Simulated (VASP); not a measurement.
# Li5Mg (P-62m) in VASP: further runs

The runs below take Li5Mg through single point, with BLYP, LDA, PBEsol.

Everything below comes from runs of VASP 6.6.1. Logs are shortened: lines on timing, memory, paths and dates and some standing lists are left out, and cuts for length are marked.

## (1) The cell of the first run

Symmetry: P-62m, No. 189, hexagonal system. Conventional cell: a = 5.274 Å, b = 5.274 Å, c = 5.053 Å, α = 90.00°, β = 90.00°, γ = 120.00°. Within 4.0 Å of Li (site symmetry m2m) lie 10 Li at 3.04 to 3.08 Å and 2 Mg at 3.07 Å. Li (site symmetry -6) has 9 Li at 3.05 to 3.08 Å and 3 Mg at 3.05 Å within 4.0 Å. Mg (site symmetry -62m) has 12 Li at 3.05 to 3.07 Å within 4.0 Å.

## (2) Single point, BLYP

File INCAR:

```
AGGAC = 1.0
AGGAX = 1.0
ALDAC = 0.0
ALDAX = 1.0
ALGO = Normal
EDIFF = 1E-7
ENCUT = 520
GGA = B5
ISIF = 2
ISMEAR = -1
LASPH = True
LCHARG = False
LREAL = False
LWAVE = False
NBANDS = 18
NELM = 80
PREC = Accurate
SIGMA = 0.1
```

File KPOINTS:

```
k-points
0
Gamma
  5 5 4
```

File POSCAR:

```
Li5Mg
1.0
    5.2741260000      0.0000000000      0.0000000000
   -2.6370630000      4.5675270000      0.0000000000
    0.0000000000      0.0000000000      5.0531990000
Li Mg
5 1
Direct
    0.3322510000      0.0000000000      0.0000000000
    0.6666666667      0.3333333333      0.5000000000
    0.6677490000      0.6677490000      0.0000000000
    0.3333333333      0.6666666667      0.5000000000
    0.0000000000      0.3322510000      0.0000000000
    0.0000000000      0.0000000000      0.5000000000
```

Potentials or basis: VASP PAW PBE potentials, release 64 (Li_sv, Mg).

Launch:

```bash
> cat potpaw_PBE.64/Li_sv/POTCAR potpaw_PBE.64/Mg/POTCAR > POTCAR
> mpirun -np 1 vasp_std > vasp.out
```

OUTCAR:

```text
EDIFF = 1E-7
   ENCUT = 520
   GGA = B5
   ISIF = 2
   ISMEAR = -1
   LASPH = True
   LREAL = False
   NELM = 80
   PREC = Accurate

 ion  position               nearest neighbor table
   1  0.332  0.000  0.000-   6 3.07   6 3.07
   2  0.667  0.333  0.500-   6 3.05   6 3.05   6 3.05
   3  0.668  0.668  0.000-   6 3.07   6 3.07
   4  0.333  0.667  0.500-   6 3.05   6 3.05   6 3.05
   5  0.000  0.332  0.000-   6 3.07   6 3.07
   6  0.000  0.000  0.500-   4 3.05   2 3.05   4 3.05   2 3.05   2 3.05   4 3.05   3 3.07   5 3.07
                             3 3.07   5 3.07   1 3.07   1 3.07

  LATTYP: Found a hexagonal cell.
 ALAT       =     5.2741260000
 C/A-ratio  =     0.9581111638

  Lattice vectors:

 A1 = (   5.2741260000,   0.0000000000,   0.0000000000)
 A2 = (  -2.6370630000,   4.5675270000,   0.0000000000)
 A3 = (   0.0000000000,   0.0000000000,   5.0531990000)

Analysis of symmetry for initial positions (statically):
=====================================================================
 Subroutine PRICEL returns:
 Original cell was already a primitive cell.

 Routine SETGRP: Setting up the symmetry group for a
 hexagonal supercell.

 Subroutine GETGRP returns: Found 12 space group operations
 (whereof 12 operations were pure point group operations)
 out of a pool of 24 trial point group operations.

The static configuration has the point symmetry D_3h.

Analysis of symmetry for dynamics (positions and initial velocities):
=====================================================================
 Subroutine PRICEL returns:
 Original cell was already a primitive cell.

 Routine SETGRP: Setting up the symmetry group for a
 hexagonal supercell.

 Subroutine GETGRP returns: Found 12 space group operations
 (whereof 12 operations were pure point group operations)
 out of a pool of 24 trial point group operations.

The dynamic configuration has the point symmetry D_3h.

 Subroutine INISYM returns: Found 12 space group operations
 (whereof 12 operations are pure point group operations),
 and found     1 'primitive' translations

----------------------------------------------------------------------------------------

                                     Primitive cell

  volume of cell :     121.7301

  direct lattice vectors                    reciprocal lattice vectors
     5.274126000  0.000000000  0.000000000     0.189604875  0.109468428  0.000000000
    -2.637063000  4.567527000  0.000000000     0.000000000  0.218936856  0.000000000
     0.000000000  0.000000000  5.053199000     0.000000000  0.000000000  0.197894443

  length of vectors
     5.274126000  5.274125914  5.053199000     0.218936852  0.218936856  0.197894443

  position of ions in fractional coordinates (direct lattice)
     0.332251000  0.000000000  0.000000000
     0.666666667  0.333333333  0.500000000
     0.667749000  0.667749000  0.000000000
     0.333333333  0.666666667  0.500000000
     0.000000000  0.332251000  0.000000000
     0.000000000  0.000000000  0.500000000

  ion indices of the primitive-cell ions
   primitive index   ion index
                 1           1
                 2           2
                 3           3
                 4           4
                 5           5
                 6           6

----------------------------------------------------------------------------------------

 KPOINTS: k-points

Automatic generation of k-mesh.
 Grid dimensions read from file:
 generate k-points for:    5    5    4

 Generating k-lattice:

  Cartesian coordinates                     Fractional coordinates (reciprocal lattice)
     0.037920975  0.021893686  0.000000000     0.200000000  0.000000000  0.000000000
     0.000000000  0.043787371  0.000000000     0.000000000  0.200000000  0.000000000
     0.000000000  0.000000000  0.049473611     0.000000000  0.000000000  0.250000000

  Length of vectors
     0.043787370  0.043787371  0.049473611

  Shift w.r.t. Gamma in fractional coordinates (k-lattice)
     0.000000000  0.000000000  0.000000000

 Subroutine IBZKPT returns following result:
 ===========================================

 Found     15 irreducible k-points:

 Following reciprocal coordinates:
            Coordinates               Weight
  0.000000  0.000000  0.000000      1.000000
  0.200000  0.000000  0.000000      6.000000
  0.400000 -0.000000  0.000000      6.000000
  0.200000  0.200000  0.000000      6.000000
  0.400000  0.200000  0.000000      6.000000
  0.000000  0.000000  0.250000      2.000000
  0.200000  0.000000  0.250000     12.000000
  0.400000 -0.000000  0.250000     12.000000
  0.200000  0.200000  0.250000     12.000000
  0.400000  0.200000  0.250000     12.000000
  0.000000  0.000000  0.500000      1.000000
  0.200000  0.000000  0.500000      6.000000
  0.400000 -0.000000  0.500000      6.000000
  0.200000  0.200000  0.500000      6.000000
  0.400000  0.200000  0.500000      6.000000
   k-points           NKPTS =     15   k-points in BZ     NKDIM =     15   number of bands    NBANDS=     18
   number of dos      NEDOS =    301   number of ions     NIONS =      6
   total plane-waves  NPLWV =  64000
   dimension x,y,z NGX =    40 NGY =   40 NGZ =   40
   dimension x,y,z NGXF=    80 NGYF=   80 NGZF=   80
   ions per type =               5   1
   NGX,Y,Z   is equivalent  to a cutoff of  12.61, 12.61, 13.16 a.u.
   NGXF,Y,Z  is equivalent  to a cutoff of  25.22, 25.22, 26.32 a.u.
 SYSTEM =  unknown system
   PREC   = accura    normal or accurate (medium, high low for compatibility)
   ISTART =      0    job   : 0-new  1-cont  2-samecut
   ICHARG =      2    charge: 1-file 2-atom 10-const
   ISPIN  =      1    spin polarized calculation?
   LNONCOLLINEAR =      F non collinear calculations
   LSORBIT =      F    spin-orbit coupling
   LASPH  =      T    aspherical Exc in radial PAW
   ENCUT  =  520.0 eV  38.22 Ry    6.18 a.u.   9.81  9.81  9.40*2*pi/ulx,y,z
   NELM   =     80;   NELMIN=  2; NELMDL= -5     # of ELM steps
   EDIFF  = 0.1E-06   stopping-criterion for ELM
   LREAL  =      F    real-space projection
   EDIFFG = 0.1E-05   stopping-criterion for IOM
   NSW    =      0    number of steps for IOM
   IBRION =     -1    ionic relax: 0-MD 1-quasi-New 2-CG
   NFREE  =      0    steps in history (QN), initial steepest desc. (CG)
   ISIF   =      2    stress and relaxation
   ISYM   =      2    0-nonsym 1-usesym 2-fastsym
   POTIM  = 0.5000    time-step for ionic-motion
   TEBEG  =    0.0;   TEEND  =   0.0 temperature during run
   PSTRESS=    0.0 pullay stress
   NELECT =      17.0000    total number of electrons
   NUPDOWN=      -1.0000    fix difference up-down
   EMIN   =  10.00;   EMAX   =-10.00  energy-range for DOS
   EFERMI =   0.00;   METHOD = LEGACY
   ISMEAR =    -1;   SIGMA  =   0.10  broadening in eV -4-tet -1-fermi 0-gaus
   EFERMI_NEDOS =   21; number of points for ismear=-14 and -15
   IALGO  =     38    algorithm
   IMIX   =      4    mixing-type and parameters
     AMIX     =   0.40;   BMIX     =  1.00
     AMIX_MAG =   1.60;   BMIX_MAG =  1.00
  volume/ion in A,a.u.               =      20.29       136.91
  Fermi-wavevector in a.u.,A,eV,Ry     =   0.849360  1.605058  9.815411  0.721412
  Thomas-Fermi vector in A             =   1.965168
   LORBIT       =      0    0 simple, 1 ext, 2 COOP (PROOUT), +10 PAW based schemes
   GGA     = B5    functional components
   LHFCALC =     F    Hartree Fock is set to
   AEXX    =    0.0000 exact exchange contribution
   IVDW    =     0    specifies the selected vdW correction
   LEPSILON=     F    determine dielectric tensor
   LRPA    =     F    only Hartree local field effects (RPA)
 non-spin polarized calculation
  energy-cutoff  :      520.00
  volume of cell :      121.73
 maximum number of plane-waves:      3284
 NGX is ok and might be reduce to    40
   NGX = 19   NGY = 19   NGZ = 19

 number of electron      17.0000020 magnetization

 Free energy of the ion-electron system (eV)
  ---------------------------------------------------
  ext. energy  EPLUGINS =         0.00000000
  ---------------------------------------------------
  free energy    TOTEN  =        -8.89189658 eV

  energy without entropy =       -8.80488819  energy(sigma->0) =       -8.84839238

 E-fermi :   1.4409     XC(G=0):  -6.9565

 val. band max:        1.3786895842   @ k =   0.4000  -0.0000   0.2500
 cond. band min:       1.4515467592   @ k =   0.2000   0.2000   0.5000
 fundamental gap:      0.0728571751
 Fermi energy:         1.4409001445

 k-point     1 :       0.0000    0.0000    0.0000
  band No.  band energies     occupation
      1     -45.7901      2.00000
      2     -45.7759      2.00000
      3     -45.7759      2.00000
      4     -45.7175      2.00000
      5     -45.7090      2.00000
      6      -2.9347      2.00000
[... 10 lines left out ...]
     17       7.3436      0.00000
     18       7.3436      0.00000

 k-point     2 :       0.2000    0.0000    0.0000
  band No.  band energies     occupation
      1     -45.7885      2.00000
      2     -45.7769      2.00000
      3     -45.7765      2.00000
      4     -45.7168      2.00000
      5     -45.7097      2.00000
      6      -2.7206      2.00000
[... 10 lines left out ...]
     17       7.1654      0.00000
     18       7.3792      0.00000

 k-point     3 :       0.4000   -0.0000    0.0000
  band No.  band energies     occupation
      1     -45.7845      2.00000
      2     -45.7800      2.00000
      3     -45.7774      2.00000
      4     -45.7151      2.00000
      5     -45.7114      2.00000
      6      -2.1385      2.00000
[... 223 lines left out ...]
 k-point    14 :       0.2000    0.2000    0.5000
  band No.  band energies     occupation
      1     -45.7853      2.00000
      2     -45.7780      2.00000
      3     -45.7779      2.00000
      4     -45.7160      2.00000
      5     -45.7111      2.00000
      6      -1.5477      2.00000
[... 10 lines left out ...]
     17       8.9341      0.00000
     18       9.0211      0.00000

 k-point    15 :       0.4000    0.2000    0.5000
  band No.  band energies     occupation
      1     -45.7815      2.00000
      2     -45.7813      2.00000
      3     -45.7785      2.00000
      4     -45.7145      2.00000
      5     -45.7126      2.00000
      6      -1.0825      2.00000
[... 10 lines left out ...]
     17       7.8153      0.00000
     18       9.7101      0.00000

------------------------ aborting loop because EDIFF is reached ----------------------------------------

  FORCE on cell =-STRESS in cart. coord.  units (eV):
  Direction    XX          YY          ZZ          XY          YZ          ZX
  --------------------------------------------------------------------------------------
  -------------------------------------------------------------------------------------
  Total        0.0593813      0.0593813     -0.2255425      0.0000000      0.0000000      0.0000000
  in kB        0.7815602      0.7815601     -2.9685266      0.0000000      0.0000000      0.0000000
  external PRESSURE =      -0.4684688 kB  Pullay stress =       0.0000000 kB

 VOLUME and BASIS-vectors are now :
 -----------------------------------------------------------------------------
  energy-cutoff  :      520.00
  volume of cell :      121.73
      direct lattice vectors                 reciprocal lattice vectors
     5.274126000  0.000000000  0.000000000     0.189604875  0.109468428  0.000000000
    -2.637063000  4.567527000  0.000000000     0.000000000  0.218936856  0.000000000
     0.000000000  0.000000000  5.053199000     0.000000000  0.000000000  0.197894443

 POSITION                                       TOTAL-FORCE (eV/Angst)
 -----------------------------------------------------------------------------------
      1.75233      0.00000      0.00000        -0.045095      0.000000     -0.000000
      2.63706      1.52251      2.52660         0.000000      0.000000     -0.000000
      1.76090      3.04996      0.00000         0.022547      0.039053      0.000000
     -0.00000      3.04502      2.52660         0.000000      0.000000     -0.000000
     -0.87617      1.51757      0.00000         0.022547     -0.039053     -0.000000
      0.00000      0.00000      2.52660         0.000000      0.000000     -0.000000
 -----------------------------------------------------------------------------------
    total drift:                                0.000000      0.000001      0.000000

  FREE ENERGIE OF THE ION-ELECTRON SYSTEM (eV)
  ---------------------------------------------------
  free  energy   TOTEN  =        -8.8918965753 eV

  energy  without entropy=       -8.8048881863  energy(sigma->0) =       -8.84839238
```

It took 81 s on 1 thread of Intel Xeon 8259CL, shared host; peak memory 0.23 GiB.

Results:

| Quantity | Value |
| --- | --- |
| Free energy | -8.8919 eV |
| Largest force | 0.045 eV/Å |
| Band gap on the k mesh | zero (an odd number of electrons rules out a gap without spin polarisation) |

Forces on the atoms (eV/Å):
```
Li  -0.045  0.000  0.000
Li   0.000  0.000  0.000
Li   0.023  0.039  0.000
Li   0.000  0.000  0.000
Li   0.023 -0.039  0.000
Mg   0.000  0.000  0.000
```

Caveat: the cutoff is under 1.25 times the usual one of these potentials, so pressure, stress and relaxed cells hold a basis-set (Pulay) error; the PAW data sets were made with another functional, which shifts forces and pressure a little.

## (3) Single point, LDA

File INCAR:

```
SYSTEM = Li5Mg
PREC = Accurate
ENCUT = 520
EDIFF = 1E-7
ISMEAR = -1
SIGMA = 0.1
LREAL = .False.
LASPH = .True.
NELM = 100
ALGO = Normal
ISIF = 2
LWAVE = .False.
LCHARG = .False.
NBANDS = 18
```

File KPOINTS:

```
regular mesh
0
Gamma
  5 5 4
  0 0 0
```

POSCAR is that of step 2.

Potentials or basis: VASP PAW LDA potentials, release 64 (Li_sv, Mg).

Launch:

```bash
> cat potpaw_LDA.64/Li_sv/POTCAR potpaw_LDA.64/Mg/POTCAR > POTCAR
> mpirun -np 1 vasp_std > vasp.out
```

Wall time 43 s (1 thread of Intel Xeon 8259CL, shared host); peak memory 0.2 GiB.

The run converged. Its results:

```
Free energy            : -12.2518 eV
Largest force          : 0.033 eV/Å
Band gap on the k mesh : zero (an odd number of electrons rules out a gap without spin polarisation)
```

Forces on the atoms (eV/Å):
```
Li  -0.033  0.000  0.000
Li   0.000  0.000  0.000
Li   0.016  0.028  0.000
Li   0.000  0.000  0.000
Li   0.016 -0.028  0.000
Mg   0.000  0.000  0.000
```

Levels at points of the mesh, in eV from the Fermi level:
| k point | band 6 | band 7 | band 8 | band 9 | band 10 | band 11 |
| --- | --- | --- | --- | --- | --- | --- |
| (0.00, 0.00, 0.00) | -4.33 | -0.38 | 1.03 | 1.03 | 1.33 | 1.84 |
| (0.00, 0.00, 0.50) | -3.58 | -2.61 | 1.73 | 1.73 | 1.93 | 2.19 |

Caveat: the cutoff is under 1.25 times the usual one of these potentials, so pressure, stress and relaxed cells hold a basis-set (Pulay) error.

## (4) Single point, PBEsol

File INCAR:

```
PREC = Accurate
ENCUT = 520
EDIFF = 1E-6
ISMEAR = -1
SIGMA = 0.1
LREAL = False
LASPH = True
NELM = 60
ALGO = Normal
ISIF = 2
LWAVE = False
LCHARG = True
GGA = PS
LELF = True
LVHAR = True
NBANDS = 18
```

File KPOINTS:

```
Automatic mesh
0
Gamma
  5 5 4
```

POSCAR is that of step 3.

Potentials or basis: VASP PAW PBE potentials, release 64 (Li_sv, Mg).

Launch:

```bash
> cat potpaw_PBE.64/Li_sv/POTCAR potpaw_PBE.64/Mg/POTCAR > POTCAR
> mpirun -np 1 vasp_std > vasp.out
```

Wall time 46 s (1 thread of Intel Xeon 8259CL, shared host); peak memory 0.23 GiB.

The run converged. Its results:

```yaml
Free_energy: -11.7391 eV
Largest_force: 0.016 eV/Å
Band_gap_on_the_k_mesh: zero (an odd number of electrons rules out a gap without spin polarisation)
```

Forces in eV/Å, atoms in the order of the input:
```
Li  -0.016  0.000  0.000
Li   0.000  0.000  0.000
Li   0.008  0.014  0.000
Li   0.000  0.000  0.000
Li   0.008 -0.014  0.000
Mg   0.000  0.000  0.000
```

Levels at points of the mesh, in eV from the Fermi level:
```csv
k point,band 4,band 5,band 6,band 7,band 8,band 9,band 10,band 11,band 12,band 13
"(0.00, 0.00, 0.00)",-45.75,-45.74,-4.36,-0.38,1.04,1.04,1.38,1.85,1.85,2.19
"(0.00, 0.00, 0.50)",-45.75,-45.74,-3.58,-2.65,1.75,1.75,1.96,2.23,2.32,2.32
```

Caveat: the cutoff is under 1.25 times the usual one of these potentials, so pressure, stress and relaxed cells hold a basis-set (Pulay) error; the PAW data sets were made with another functional, which shifts forces and pressure a little.

## (5) Overview

| level | potentials or basis | gap on the mesh (eV) | largest force (eV/Å) |
| --- | --- | --- | --- |
| BLYP | VASP PAW PBE potentials, release 64 (Li_sv, Mg) | none | 0.05 |
| LDA | VASP PAW LDA potentials, release 64 (Li_sv, Mg) | none | 0.03 |
| PBEsol | VASP PAW PBE potentials, release 64 (Li_sv, Mg) | none | 0.02 |

Alike in all rows: task single point; no spin polarisation; cell as given; k mesh 5 × 5 × 4; cutoff (eV) 520; smearing fermi-dirac 0.1 eV.

Caveats: the cutoff is under 1.25 times the usual one of these potentials, so pressure, stress and relaxed cells hold a basis-set (Pulay) error; the PAW data sets were made with another functional, which shifts forces and pressure a little (at least some runs).

Total energies depend on the potentials used, so only differences within one code and one set of settings carry meaning.
